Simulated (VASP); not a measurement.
# ZnAg: energy along a vibration (SMASS = -2)

ZnAg, P4mm (no. 99), 2 atoms in the cell. LDA, energy along a line of displacements; PAW potentials Ag, Zn (LDA set).

Mode: optical mode at Gamma along x; Step along the mode (Å): 0.01.

## Input

INCAR:
```
ALGO = Normal ; EDIFF = 1E-8
ENCUT = 420 ; GGA = CA
IBRION = 0 ; ISMEAR = 1
ISYM = 0 ; KPAR = 2
LASPH = T ; LCHARG = F
LREAL = F ; LWAVE = F
NELMIN = 4 ; NSW = 9
POTIM = 1 ; PREC = Accurate
SIGMA = 0.1 ; SMASS = -2
```

KPOINTS:
```
Automatic mesh
0
Gamma
  12 12 12
  0 0 0
```

POSCAR:
```
ZnAg
1.0
    3.1560000000      0.0000000000      0.0000000000
    0.0000000000      3.1560000000      0.0000000000
    0.0000000000      0.0000000000      3.1560000000
Ag Zn
1 1
Direct
   -0.0047829868      0.0000000000      0.0000000000
    0.5078912844      0.5000000000      0.5000000000

    0.0037737766   0.0000000000   0.0000000000
   -0.0062262234   0.0000000000   0.0000000000
```

Commands:
```
cat potpaw_LDA.64/Ag/POTCAR potpaw_LDA.64/Zn/POTCAR > POTCAR
mpirun -np 2 vasp_std > vasp.out
```

## Result

- Harmonic frequency (THz, negative if unstable): 4.09
- Force constant (eV/Å²): 2.78
- Cubic term (eV/Å³): 0.0
- Quartic term (eV/Å⁴): -6

Energy along the mode:

| Displacement (Å) | Energy (meV) |
|---|---|
| -0.040 | 2.212 |
| -0.030 | 1.248 |
| -0.020 | 0.556 |
| -0.010 | 0.140 |
| 0.000 | 0.000 |
| 0.010 | 0.140 |
| 0.020 | 0.556 |
| 0.030 | 1.248 |
| 0.040 | 2.212 |

OSZICAR:
```
N       E                     dE             d eps       ncg     rms          rms(c)
DAV:   1     0.106956386077E+03    0.10696E+03   -0.10355E+04 26733   0.170E+03
DAV:   2    -0.324528055952E+01   -0.11020E+03   -0.10701E+03 26810   0.307E+02
DAV:   3    -0.623980157577E+01   -0.29945E+01   -0.29869E+01 31577   0.635E+01
DAV:   4    -0.625529898904E+01   -0.15497E-01   -0.15494E-01 29975   0.395E+00
DAV:   5    -0.625548265776E+01   -0.18367E-03   -0.18367E-03 31808   0.418E-01    0.653E+00
DAV:   6    -0.576587884827E+01    0.48960E+00   -0.21654E+00 26488   0.198E+01    0.430E+00
DAV:   7    -0.574246736999E+01    0.23411E-01   -0.34906E-02 34667   0.431E+00    0.240E+00
DAV:   8    -0.573042537569E+01    0.12042E-01   -0.82755E-03 31704   0.112E+00    0.998E-02
DAV:   9    -0.573038205068E+01    0.43325E-04   -0.37390E-04 30451   0.223E-01    0.523E-02
DAV:  10    -0.573038205461E+01   -0.39317E-08   -0.51786E-05 33333   0.184E-01    0.208E-02
DAV:  11    -0.573037957077E+01    0.24838E-05   -0.20770E-05 32004   0.155E-01    0.333E-03
DAV:  12    -0.573037952197E+01    0.48793E-07   -0.58867E-07 30474   0.144E-02    0.268E-03
[... left out ...]
      7 T=  1632. E= -.55210659E+01 F= -.57320353E+01 E0= -.57320819E+01  EK= 0.21097E+00 SP= 0.00E+00 SK= 0.00E+00
      8 T=  1632. E= -.55203744E+01 F= -.57313438E+01 E0= -.57313892E+01  EK= 0.21097E+00 SP= 0.00E+00 SK= 0.00E+00
[... last step whole ...]
       N       E                     dE             d eps       ncg     rms          rms(c)
DAV:   1    -0.573037949309E+01    0.96429E-03   -0.17275E-03 32644   0.556E-01    0.966E-05
DAV:   2    -0.573037949471E+01   -0.16221E-08   -0.25999E-07 27097   0.349E-03    0.512E-05
DAV:   3    -0.573037949500E+01   -0.28695E-09   -0.72871E-10 14328   0.155E-04    0.378E-05
DAV:   4    -0.573037949501E+01   -0.14097E-10   -0.93768E-11 14042   0.728E-05
      9 T=  1632. E= -.55194101E+01 F= -.57303795E+01 E0= -.57304239E+01  EK= 0.21097E+00 SP= 0.00E+00 SK= 0.00E+00
```

Limits: NELMIN = 4 forces that many electronic steps, so a loose EDIFF looks better here than it is.

VASP 6.6.1 took 234 s on 2 cores (Intel Xeon Platinum 8488C (Sapphire Rapids)), a shared host.
